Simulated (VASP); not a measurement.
# Y: pressure against volume scale, fitted and tested on a withheld row

System: Y, 2 Y in the cell, space group P6_3/mmc. From the study “A VASP study of Y (PBEsol): structure first, properties next”.

Method: PBEsol; plane waves and PAW (Y_sv) (VASP 6.6.1). Settings shared by all rows: PAW datasets (Y_sv), PAW release PBE 64, 7×7×4 k-mesh, ENCUT 400 eV, ISMEAR 1, SIGMA 0.2 eV. Spin-orbit coupling is left out; it would split some degenerate bands. The k-sampling is coarse for a metal, so the Fermi level, pressures and the shape of the cell carry errors. All values are for a static lattice at zero temperature.

Computed values, one withheld:

```
volume scale  pressure (GPa)
        0.94           2.978
        0.96           1.915
        0.98           0.925
           1           0.003
        1.02               ?
        1.04          -1.639
        1.06          -2.367
```

**Question.** Fit the rows given and predict the pressure at volume scale = 1.02.

**Law.** The bulk modulus is B = −dP/d ln V, and it changes with volume, so the pressure is fitted as a parabola in u = ln(V/1). In symbols, P = c0 + c1 u + c2 u², with pressure in GPa.

**Fit.** Least squares on 6 rows gives c0 = 0.0041993, c1 = -44.2804 and c2 = 61.3305.

```
volume scale          u  computed      fit  computed − fit
        0.94  -0.061875     2.978   2.9789         -0.0009
        0.96  -0.040822     1.915   1.9140          0.0010
        0.98  -0.020203     0.925   0.9238          0.0012
           1          0     0.003   0.0042         -0.0012
        1.04   0.039221    -1.639  -1.6382         -0.0008
        1.06   0.058269    -2.367  -2.3677          0.0007
```

At V = 1, where u = 0, the slope gives B = −dP/d ln V = 44.3 GPa. The fit crosses zero pressure at u = 9.5e-5, V = 1.

Shape and fractional positions are held, so this modulus can lie above that of a cell free to relax.

**Prediction.** At volume scale = 1.02, u = 0.019803, so the law predicts -0.8486 GPa. The computed value is -0.849 GPa, within one unit of its last digit of the prediction. The row lies between fitted rows, so this is an interpolation. The miss is of the size of the rounding of the printed values.

Wall times in the study that this comes from, which may hold more runs than are used here (VASP, SCF, PBEsol, Y, 2 atoms, k-mesh 7×7×4, cutoff 400 eV): 7 runs, 6.2 to 8 s each, on 2 MPI ranks of Intel Xeon 6975P-C (Granite Rapids), shared host.

[Lines on the potential files, build, host, timing and source positions are cut from VASP's logs without a mark.]

[Logs are printed without paths, hosts, clocks, repeated set-up lines and the standing remarks that a program may print on its own settings, such as how far it seeks lower states.]

[Hosts, paths, dates, database ids (printed as entryN), source tags and the programs' standing remarks are cut or masked in the printed files.]

[A measured line is paired with the nearest computed mode of its activity, which favours agreement.]

[In band tables of VASP the shares of atoms and orbitals are scaled to a sum of 1 inside the atoms' spheres.]
